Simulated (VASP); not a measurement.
# Which magnetic order does MnAs take?, part 3 of 4

Is MnAs a ferromagnet or an antiferromagnet at this level? The start is a cell from a database of measured crystal structures.

VASP 6.6.1, plane waves and PAW; the level of theory is named at each step.

Still holding for the runs below: The k-mesh is coarse for a metal.

So far, largest spin moment in the PAW sphere (μB): step 2 (magnetic order, start order fm, signs ++++, LDA, DFT+U, from parallel moments) 3.83; step 3 (magnetic order, start order AFM 1, signs +-+-) 3.75; step 4 (magnetic order, start order AFM 2, signs ++--) 3.77.

The database entry behind the starting cell differs from later determinations by our own check (0.1 to 0.3 % short, probably kX units), so it need not match the best structure at ambient conditions.

### 5. Magnetic order, start order AFM 3, signs +--+

Level of this step: LDA, DFT+U (Mn d 3 eV), spin-polarised, from moments of both signs; plane waves and PAW (As, Mn) (VASP).

INCAR

```
SYSTEM = MnAs
PREC = Accurate
ENCUT = 350
EDIFF = 1E-06
NELM = 150
ISMEAR = 0
SIGMA = 0.05
LREAL = .FALSE.
ALGO = Normal
GGA = CA
NBANDS = 38
ISPIN = 2
MAGMOM = 0 0 0 0 4 -4 -4 4
LDAU = .TRUE.
LDAUTYPE = 2
LDAUL = -1 2
LDAUU = 0 3
LDAUJ = 0 0
LDAUPRINT = 1
LASPH = .TRUE.
LMAXMIX = 4
LORBIT = 11
LWAVE = .FALSE.
LCHARG = .FALSE.
AMIX = 0.2
BMIX = 1E-04
AMIX_MAG = 0.8
BMIX_MAG = 1E-04
```

POSCAR

```
MnAs
1.0
    7.4200000000      0.0000000000      0.0000000000
   -1.8550000000      3.2129542480      0.0000000000
    0.0000000000      0.0000000000      5.6910000000
As Mn
4 4
Direct
    0.3333333334      0.3333333333      0.7500000000
    0.8333333333      0.3333333333      0.7500000000
    0.1666666666      0.6666666667      0.2500000000
    0.6666666666      0.6666666667      0.2500000000
    0.0000000000      0.0000000000      0.5000000000
    0.5000000000      0.0000000000      0.5000000000
    0.0000000000      0.0000000000      0.0000000000
    0.5000000000      0.0000000000      0.0000000000
```

KPOINTS

```
Automatic mesh
0
Gamma
5 5 3
0 0 0
```

Potentials, in the order of the species: As and Mn (LDA family, release 64).

Started as:

```
$ mpirun -np 1 vasp_std
```

What it wrote:

```text
[... set-up lines as in an earlier step ...]
 entering main loop
       N       E                     dE             d eps       ncg     rms          rms(c)
DAV:   1     0.353356264487E+03    0.35336E+03   -0.13734E+04  2744   0.953E+02
DAV:   2    -0.166304772003E+02   -0.36999E+03   -0.34965E+03  2736   0.311E+02
DAV:   3    -0.563454766754E+02   -0.39715E+02   -0.36178E+02  4124   0.122E+02
DAV:   4    -0.584624370800E+02   -0.21170E+01   -0.20640E+01  4384   0.351E+01
[...]
DAV:  14    -0.536896917857E+02   -0.19326E-04   -0.20406E-05  4468   0.733E-02    0.216E-02
DAV:  15    -0.536896930783E+02   -0.12927E-05   -0.98491E-06  3994   0.324E-02    0.724E-03
DAV:  16    -0.536896928746E+02    0.20374E-06   -0.22615E-06  2290   0.219E-02
   1 F= -.53689693E+02 E0= -.53686376E+02  d E =-.663425E-02  mag=     0.0000
```

Elapsed: 91 s, on 1 MPI rank of AMD EPYC 9R45, shared host; peak memory 0.19 GiB.

OUTCAR, selected parts (step 5):

```text
  Total       -1.3241202     -1.2983919     -0.0772384     -0.0222813      0.0000000      0.0000000
  in kB      -15.6365505    -15.3327249     -0.9121090     -0.2631206      0.0000000      0.0000000
  external PRESSURE =     -10.6271281 kB  Pullay stress =       0.0000000 kB

 POSITION                                       TOTAL-FORCE (eV/Angst)
 -----------------------------------------------------------------------------------
      1.85500      1.07098      4.26825        -0.156276     -0.090226      0.000000
      5.56500      1.07098      4.26825        -0.156276     -0.090226     -0.000000
     -0.00000      2.14197      1.42275         0.156276      0.090226      0.000000
      3.71000      2.14197      1.42275         0.156276      0.090226     -0.000000
      0.00000      0.00000      2.84550        -0.000000     -0.000000     -0.000000
      3.71000      0.00000      2.84550        -0.000000     -0.000000     -0.000000
      0.00000      0.00000      0.00000        -0.000000      0.000000     -0.000000
      3.71000      0.00000      0.00000        -0.000000      0.000000      0.000000
 -----------------------------------------------------------------------------------
    total drift:                                0.000000     -0.000000     -0.000000

  FREE ENERGIE OF THE ION-ELECTRON SYSTEM (eV)
  ---------------------------------------------------
  free  energy   TOTEN  =       -53.6896928746 eV

  energy  without entropy=      -53.6830586237  energy(sigma->0) =      -53.68637575

 magnetization (x)
# of ion       s       p       d       tot
------------------------------------------
    1        0.000   0.000   0.000   0.000
    2        0.000   0.000   0.000   0.000
    3        0.000   0.000   0.000   0.000
    4        0.000   0.000   0.000   0.000
    5        0.029   0.027   3.744   3.800
    6       -0.029  -0.027  -3.744  -3.800
    7       -0.029  -0.027  -3.744  -3.800
    8        0.029   0.027   3.744   3.800
--------------------------------------------------
tot          0.000  -0.000   0.000  -0.000

[... 2 parts as in an earlier step ...]

[... 1 further part left out ...]
[key lines of the parts left out:]
E-fermi :   5.6653
```

Spin moment in the PAW sphere by atom:

| atom | spin moment in the PAW sphere (μB) |
| --- | --- |
| As1 | 0.00 |
| As2 | 0.00 |
| As3 | 0.00 |
| As4 | 0.00 |
| Mn5 | 3.80 |
| Mn6 | -3.80 |
| Mn7 | -3.80 |
| Mn8 | 3.80 |

The largest moment at the end is 3.80 μB, and the moments of the cell sum to 0.00 μB.

### 6. Magnetic order, start order ferri 4, signs +++-

INCAR, as its differences from that of step 5:

```diff
@@ -12,3 +12,3 @@
 ISPIN = 2
-MAGMOM = 0 0 0 0 4 -4 -4 4
+MAGMOM = 0 0 0 0 4 4 4 -4
 LDAU = .TRUE.
```

POSCAR is that of step 5.

KPOINTS is that of step 5.

Started as:

```
$ mpirun -np 1 vasp_std
```

What it wrote:

```text
[... set-up lines as in an earlier step ...]
 entering main loop
       N       E                     dE             d eps       ncg     rms          rms(c)
DAV:   1     0.349220244194E+03    0.34922E+03   -0.13955E+04  3656   0.952E+02
DAV:   2    -0.174931055716E+02   -0.36671E+03   -0.34937E+03  3648   0.309E+02
DAV:   3    -0.563526440474E+02   -0.38860E+02   -0.36363E+02  5546   0.119E+02
DAV:   4    -0.583163234433E+02   -0.19637E+01   -0.19239E+01  5888   0.336E+01
[...]
DAV:  16    -0.537000984677E+02   -0.30857E-04   -0.45074E-05  6296   0.996E-02    0.337E-02
DAV:  17    -0.537001018554E+02   -0.33877E-05   -0.14499E-05  6044   0.529E-02    0.148E-02
DAV:  18    -0.537001017345E+02    0.12094E-06   -0.52477E-06  3804   0.242E-02
   1 F= -.53700102E+02 E0= -.53696855E+02  d E =-.649429E-02  mag=     7.1550
```

The job ended after 2.2 min (1 MPI rank; peak memory 0.2 GiB).

From OUTCAR (step 6):

```text
  Total       -2.0585109     -1.8928169     -0.5629538     -0.1434952     -0.0381849     -0.0661379
  in kB      -24.3089793    -22.3522971     -6.6479275     -1.6945364     -0.4509264     -0.7810233
  external PRESSURE =     -17.7697346 kB  Pullay stress =       0.0000000 kB

 POSITION                                       TOTAL-FORCE (eV/Angst)
 -----------------------------------------------------------------------------------
      1.85500      1.07098      4.26825        -0.149252     -0.086171     -0.171103
      5.56500      1.07098      4.26825         0.088436      0.051059     -0.035685
     -0.00000      2.14197      1.42275        -0.088436     -0.051059      0.035685
      3.71000      2.14197      1.42275         0.149252      0.086171      0.171103
      0.00000      0.00000      2.84550         0.000000     -0.000000      0.000000
      3.71000      0.00000      2.84550         0.000000     -0.000000      0.000000
      0.00000      0.00000      0.00000         0.000000     -0.000000      0.000000
      3.71000      0.00000      0.00000         0.000000     -0.000000      0.000000
 -----------------------------------------------------------------------------------
    total drift:                                0.000000     -0.000000      0.000000

  FREE ENERGIE OF THE ION-ELECTRON SYSTEM (eV)
  ---------------------------------------------------
  free  energy   TOTEN  =       -53.7001017345 eV

  energy  without entropy=      -53.6936074451  energy(sigma->0) =      -53.69685459

 magnetization (x)
# of ion       s       p       d       tot
------------------------------------------
    1        0.002  -0.090   0.003  -0.085
    2        0.009  -0.129   0.005  -0.115
    3        0.009  -0.129   0.005  -0.115
    4        0.002  -0.090   0.003  -0.085
    5        0.029   0.027   3.700   3.755
    6        0.037   0.031   3.719   3.787
    7        0.025   0.016   3.756   3.797
    8       -0.021  -0.034  -3.781  -3.836
--------------------------------------------------
tot          0.092  -0.400   7.411   7.103

[... 1 part as in an earlier step ...]

[... 2 further parts left out ...]
[key lines of the parts left out:]
E-fermi :   5.6292
```

Spin moment in the PAW sphere by atom:

| atom | spin moment in the PAW sphere (μB) |
| --- | --- |
| As1 | -0.09 |
| As2 | -0.12 |
| As3 | -0.12 |
| As4 | -0.09 |
| Mn5 | 3.75 |
| Mn6 | 3.79 |
| Mn7 | 3.80 |
| Mn8 | -3.84 |

The largest moment at the end is 3.84 μB, and the moments of the cell sum to 7.16 μB.

### 7. Comparing the runs

Times are for 1 MPI rank of AMD EPYC 9R45, shared host. The series side by side:

```csv
no.,start order,energy at zero smearing less the lowest (eV),"moment of the cell, from the last line of the log (μB)",time,memory (GiB)
1,fm,0,14.88,71 s,0.19
2,afm 1,0.6125,0,79 s,0.19
3,afm 2,0.5850,0,92 s,0.18
4,afm 3,0.4022,0,91 s,0.19
5,ferri 4,0.3918,7.155,2.2 min,0.2
```

### 8. No spin polarisation

This step: LDA, DFT+U (Mn d 3 eV), no spin polarisation; plane waves and PAW (As, Mn) (VASP 6.6.1).

A run without spin shows what magnetism as such gains.

INCAR, as its differences from that of step 6:

```diff
@@ -10,5 +10,3 @@
 GGA = CA
-NBANDS = 38
-ISPIN = 2
-MAGMOM = 0 0 0 0 4 4 4 -4
+NBANDS = 32
 LDAU = .TRUE.
```

POSCAR is that of step 6.

KPOINTS is that of step 6.

Started as:

```
$ mpirun -np 1 vasp_std
```

What it wrote:

```text
[... set-up lines as in an earlier step ...]
 entering main loop
       N       E                     dE             d eps       ncg     rms          rms(c)
DAV:   1     0.364007883692E+03    0.36401E+03   -0.14013E+04  1152   0.113E+03
DAV:   2    -0.606893129555E+01   -0.37008E+03   -0.35476E+03  1152   0.373E+02
DAV:   3    -0.487304766571E+02   -0.42662E+02   -0.39238E+02  2016   0.134E+02
DAV:   4    -0.512105643474E+02   -0.24801E+01   -0.22842E+01  1984   0.375E+01
DAV:   5    -0.513191870668E+02   -0.10862E+00   -0.10175E+00  1912   0.778E+00    0.232E+01
DAV:   6    -0.466471193598E+02    0.46721E+01   -0.68605E+01  1856   0.879E+01    0.111E+01
DAV:   7    -0.451978728251E+02    0.14492E+01   -0.99128E+00  1952   0.376E+01    0.540E+00
DAV:   8    -0.451480580713E+02    0.49815E-01   -0.92009E-01  1872   0.840E+00    0.266E+00
DAV:   9    -0.452342642203E+02   -0.86206E-01   -0.12427E-01  1984   0.235E+00    0.203E+00
DAV:  10    -0.453180793487E+02   -0.83815E-01   -0.49114E-02  1920   0.184E+00    0.189E+00
DAV:  11    -0.454320935730E+02   -0.11401E+00   -0.82171E-02  2112   0.205E+00    0.185E+00
DAV:  12    -0.453734670394E+02    0.58627E-01   -0.21867E+00  2104   0.112E+01    0.255E+00
DAV:  13    -0.456799381057E+02   -0.30647E+00   -0.50069E-01  2184   0.685E+00    0.538E-01
DAV:  14    -0.456331117570E+02    0.46826E-01   -0.13289E-01  1968   0.285E+00    0.849E-01
DAV:  15    -0.456730947016E+02   -0.39983E-01   -0.22738E-02  2040   0.193E+00    0.455E-01
DAV:  16    -0.456806041168E+02   -0.75094E-02   -0.61269E-02  2088   0.198E+00    0.311E-01
DAV:  17    -0.456868236665E+02   -0.62195E-02   -0.78921E-03  2008   0.103E+00    0.749E-02
DAV:  18    -0.456863953829E+02    0.42828E-03   -0.74486E-04  1928   0.365E-01    0.110E-01
DAV:  19    -0.456871399296E+02   -0.74455E-03   -0.52000E-04  2216   0.248E-01    0.447E-02
DAV:  20    -0.456871218580E+02    0.18072E-04   -0.51905E-05  1744   0.774E-02    0.416E-02
DAV:  21    -0.456871996501E+02   -0.77792E-04   -0.16679E-04  2128   0.113E-01    0.120E-02
DAV:  22    -0.456871995045E+02    0.14556E-06   -0.23739E-05  1864   0.429E-02    0.147E-02
DAV:  23    -0.456871954545E+02    0.40500E-05   -0.79417E-06  1568   0.224E-02    0.184E-02
DAV:  24    -0.456871975266E+02   -0.20721E-05   -0.97005E-07  1032   0.120E-02    0.180E-02
DAV:  25    -0.456872183703E+02   -0.20844E-04   -0.33157E-05  1912   0.469E-02    0.775E-03
DAV:  26    -0.456872239673E+02   -0.55970E-05   -0.10001E-05  1672   0.271E-02    0.724E-03
DAV:  27    -0.456872276483E+02   -0.36811E-05   -0.53545E-06  1312   0.177E-02    0.682E-03
DAV:  28    -0.456872317678E+02   -0.41195E-05   -0.23406E-05  1808   0.332E-02    0.915E-03
DAV:  29    -0.456872342966E+02   -0.25288E-05   -0.64846E-06  1376   0.219E-02    0.859E-03
DAV:  30    -0.456872358416E+02   -0.15450E-05   -0.21869E-06  1104   0.112E-02    0.804E-03
DAV:  31    -0.456872416128E+02   -0.57713E-05   -0.25377E-05  1688   0.331E-02    0.566E-03
DAV:  32    -0.456872440275E+02   -0.24147E-05   -0.18250E-05  1768   0.312E-02    0.507E-03
DAV:  33    -0.456872449832E+02   -0.95574E-06   -0.26413E-06  1152   0.156E-02
   1 F= -.45687245E+02 E0= -.45681110E+02  d E =-.122695E-01
```

Wall time 77 s (1 MPI rank); peak memory 0.15 GiB.

Parts of OUTCAR (step 8):

```text
   k-points           NKPTS =     18   k-points in BZ     NKDIM =     18   number of bands    NBANDS=     32

   NELECT =      48.0000    total number of electrons

atom =   5  type =  2  l = 2

 onsite density matrix

spin component  1

  0.5355  0.0005 -0.0007 -0.2048 -0.0007
  0.0005  0.5798  0.0002  0.0011 -0.2054
 -0.0007  0.0002  0.3597  0.0003 -0.0004
 -0.2048  0.0011  0.0003  0.5811  0.0005
 -0.0007 -0.2054 -0.0004  0.0005  0.5364

spin component  2

 occupancies and eigenvectors

  o =  0.3512  v = -0.3712  0.5802  0.0000 -0.3350  0.6430  0.0000  0.0000  0.0000  0.0000  0.0000      0.0000  0.0000  0.0000  0.0000  0.0000  0.0000  0.0000  0.0000  0.0000  0.0000
  o =  0.3512  v =  0.0000  0.0000  0.0000  0.0000  0.0000 -0.3712  0.5802  0.0000 -0.3350  0.6430      0.0000  0.0000  0.0000  0.0000  0.0000  0.0000  0.0000  0.0000  0.0000  0.0000
  o =  0.3525  v =  0.6453  0.3324  0.0514  0.5758  0.3726  0.0000  0.0000  0.0000  0.0000  0.0000      0.0000  0.0000  0.0000  0.0000  0.0000  0.0000  0.0000  0.0000  0.0000  0.0000
  o =  0.3525  v =  0.0000  0.0000  0.0000  0.0000  0.0000  0.6453  0.3324  0.0514  0.5758  0.3726      0.0000  0.0000  0.0000  0.0000  0.0000  0.0000  0.0000  0.0000  0.0000  0.0000
  o =  0.3597  v = -0.0321 -0.0179  0.9987 -0.0309 -0.0185  0.0000  0.0000  0.0000  0.0000  0.0000      0.0000  0.0000  0.0000  0.0000  0.0000  0.0000  0.0000  0.0000  0.0000  0.0000
  o =  0.3597  v =  0.0000  0.0000  0.0000  0.0000  0.0000 -0.0321 -0.0179  0.9987 -0.0309 -0.0185      0.0000  0.0000  0.0000  0.0000  0.0000  0.0000  0.0000  0.0000  0.0000  0.0000
  o =  0.7643  v =  0.0000  0.0000  0.0000  0.0000  0.0000 -0.5766  0.3730  0.0020  0.6461 -0.3329      0.0000  0.0000  0.0000  0.0000  0.0000  0.0000  0.0000  0.0000  0.0000  0.0000
  o =  0.7643  v = -0.5766  0.3730  0.0020  0.6461 -0.3329  0.0000  0.0000  0.0000  0.0000  0.0000      0.0000  0.0000  0.0000  0.0000  0.0000  0.0000  0.0000  0.0000  0.0000  0.0000
  o =  0.7647  v =  0.3350  0.6430 -0.0000 -0.3712 -0.5802  0.0000  0.0000  0.0000  0.0000  0.0000      0.0000  0.0000  0.0000  0.0000  0.0000  0.0000  0.0000  0.0000  0.0000  0.0000
  o =  0.7647  v =  0.0000  0.0000  0.0000  0.0000  0.0000  0.3350  0.6430 -0.0000 -0.3712 -0.5802      0.0000  0.0000  0.0000  0.0000  0.0000  0.0000  0.0000  0.0000  0.0000  0.0000

atom =   6  type =  2  l = 2

 onsite density matrix

spin component  1

spin component  2

 occupancies and eigenvectors

atom =   7  type =  2  l = 2

 onsite density matrix

spin component  1

  0.5355 -0.0005 -0.0007  0.2048 -0.0007
 -0.0005  0.5798 -0.0002  0.0011  0.2054
 -0.0007 -0.0002  0.3597 -0.0003 -0.0004
  0.2048  0.0011 -0.0003  0.5811 -0.0005
 -0.0007  0.2054 -0.0004 -0.0005  0.5364

spin component  2

 occupancies and eigenvectors

  o =  0.3512  v = -0.3712 -0.5802  0.0000  0.3350  0.6430  0.0000  0.0000  0.0000  0.0000  0.0000      0.0000  0.0000  0.0000  0.0000  0.0000  0.0000  0.0000  0.0000  0.0000  0.0000
  o =  0.3512  v =  0.0000  0.0000  0.0000  0.0000  0.0000 -0.3712 -0.5802  0.0000  0.3350  0.6430      0.0000  0.0000  0.0000  0.0000  0.0000  0.0000  0.0000  0.0000  0.0000  0.0000
  o =  0.3525  v =  0.6453 -0.3324  0.0514 -0.5758  0.3726  0.0000  0.0000  0.0000  0.0000  0.0000      0.0000  0.0000  0.0000  0.0000  0.0000  0.0000  0.0000  0.0000  0.0000  0.0000
  o =  0.3525  v =  0.0000  0.0000  0.0000  0.0000  0.0000  0.6453 -0.3324  0.0514 -0.5758  0.3726      0.0000  0.0000  0.0000  0.0000  0.0000  0.0000  0.0000  0.0000  0.0000  0.0000
  o =  0.3597  v = -0.0321  0.0179  0.9987  0.0309 -0.0185  0.0000  0.0000  0.0000  0.0000  0.0000      0.0000  0.0000  0.0000  0.0000  0.0000  0.0000  0.0000  0.0000  0.0000  0.0000
  o =  0.3597  v =  0.0000  0.0000  0.0000  0.0000  0.0000 -0.0321  0.0179  0.9987  0.0309 -0.0185      0.0000  0.0000  0.0000  0.0000  0.0000  0.0000  0.0000  0.0000  0.0000  0.0000
  o =  0.7643  v =  0.0000  0.0000  0.0000  0.0000  0.0000 -0.5766 -0.3730  0.0020 -0.6461 -0.3329      0.0000  0.0000  0.0000  0.0000  0.0000  0.0000  0.0000  0.0000  0.0000  0.0000
  o =  0.7643  v = -0.5766 -0.3730  0.0020 -0.6461 -0.3329  0.0000  0.0000  0.0000  0.0000  0.0000      0.0000  0.0000  0.0000  0.0000  0.0000  0.0000  0.0000  0.0000  0.0000  0.0000
  o =  0.7647  v =  0.3350 -0.6430 -0.0000  0.3712 -0.5802  0.0000  0.0000  0.0000  0.0000  0.0000      0.0000  0.0000  0.0000  0.0000  0.0000  0.0000  0.0000  0.0000  0.0000  0.0000
  o =  0.7647  v =  0.0000  0.0000  0.0000  0.0000  0.0000  0.3350 -0.6430 -0.0000  0.3712 -0.5802      0.0000  0.0000  0.0000  0.0000  0.0000  0.0000  0.0000  0.0000  0.0000  0.0000

atom =   8  type =  2  l = 2

 onsite density matrix

spin component  1

spin component  2

 occupancies and eigenvectors

 E-fermi :   4.9456

 k-point     1 :       0.0000    0.0000    0.0000
  band No.  band energies     occupation
    ...
     19       4.2821      2.00000
     20       4.4314      2.00000
     21       4.6581      2.00000
     22       4.6636      2.00000
     23       4.8996      1.80656
     24       5.0676      0.00056
     25       5.0702      0.00042
     26       5.2928      0.00000
     27       5.5782      0.00000
     28       6.0568      0.00000
    ...

 k-point     2 :       0.2000    0.0000    0.0000
  band No.  band energies     occupation
    ...
     20       4.4529      2.00000
     21       4.6398      2.00000
     22       4.8592      1.98546
     23       4.8600      1.98455
     24       4.8962      1.83741
     25       5.0731      0.00031
     26       5.2476      0.00000
     27       5.5596      0.00000
     28       5.8522      0.00000
     29       5.9896      0.00000
    ...

  Total      -20.9591256    -21.0355485    -20.2429725      0.0661842      0.0000000      0.0000000
  in kB     -247.5065584   -248.4090371   -239.0494972      0.7815695      0.0000000      0.0000000
  external PRESSURE =    -244.9883642 kB  Pullay stress =       0.0000000 kB

 POSITION                                       TOTAL-FORCE (eV/Angst)
 -----------------------------------------------------------------------------------
      1.85500      1.07098      4.26825        -0.015715     -0.009073     -0.000000
      5.56500      1.07098      4.26825        -0.015715     -0.009073     -0.000000
     -0.00000      2.14197      1.42275         0.015715      0.009073     -0.000000
      3.71000      2.14197      1.42275         0.015715      0.009073     -0.000000
      0.00000      0.00000      2.84550         0.000000      0.000000      0.000000
      3.71000      0.00000      2.84550         0.000000     -0.000000     -0.000000
      0.00000      0.00000      0.00000         0.000000      0.000000      0.000000
      3.71000      0.00000      0.00000         0.000000      0.000000      0.000000
 -----------------------------------------------------------------------------------
    total drift:                                0.000000     -0.000000     -0.000000

  FREE ENERGIE OF THE ION-ELECTRON SYSTEM (eV)
  ---------------------------------------------------
  free  energy   TOTEN  =       -45.6872449832 eV

  energy  without entropy=      -45.6749754408  energy(sigma->0) =      -45.68111021

[... 8 parts as in an earlier step ...]

[... 7 further parts left out ...]
```

This run has no spin polarisation, so a moment on Mn, if there is one, isn't seen. A U on the itinerant d states of such a compound is hard to justify; it moves the bands at the Fermi level.

This step gave:

* electronic cycles: 33
* free energy (TOTEN): -45.69 eV
* energy at zero smearing: -45.68 eV
* Fermi energy: 4.946 eV

Energy at zero smearing: -45.68111 eV.

### 9. Summary

This step: collinear magnetic orders, LDA, DFT+U (Mn d 3 eV); plane waves and PAW (VASP 6.6.1).

This step runs nothing: it gathers the runs above.

This step gave:

```yaml
mean_moment_in_the_lowest_run: 3.826 μB
constant_fitted_for_the_nearest_pairs: -1.427 meV
```

Orders, by row:

```
  order  signs  energy above the lowest (meV/magnetic atom)  total moment (μB)  mean moment on carriers (μB)  gap on the mesh (eV)  signs at the end, of the atoms given a moment
     fm   ++++                                            0              14.88                         3.826                     0                                           ++++
  afm 1   +-+-                                        153.1                  0                         3.745                     0                                           +-+-
  afm 2   ++--                                        146.2                  0                         3.765                     0                                           ++--
  afm 3   +--+                                        100.6                  0                           3.8                     0                                           +--+
ferri 4   +++-                                        97.94              7.155                         3.794                     0                                           +++-
     nm                                                2102                  0                             0                     0                                              -
```

E = E0 - sum over pairs, each once, of J e_i.e_j with unit vectors; J > 0 favours parallel moments; fitted to the orders that kept their signs. Exchange, by row:

| pair | distance, in the start or the relaxed cell (Å) | J (meV) |
| --- | --- | --- |
| Mn-Mn | 2.85 | -1.427 |
| Mn-Mn | 3.71 | 13.43 |
| Mn-Mn | 4.68 | 12.43 |

(Continued in part 4 of 4.)

[Lines on the potential files, build, host, timing and source positions are cut from VASP's logs without a mark.]

[Logs are printed without paths, hosts, clocks, repeated set-up lines and the standing remarks that a program may print on its own settings, such as how far it seeks lower states.]

[Hosts, paths, dates, database ids (printed as entryN), source tags and the programs' standing remarks are cut or masked in the printed files.]

[In band tables of VASP the shares of atoms and orbitals are scaled to a sum of 1 inside the atoms' spheres.]

[Runs that stopped without an error message from VASP are left out.]
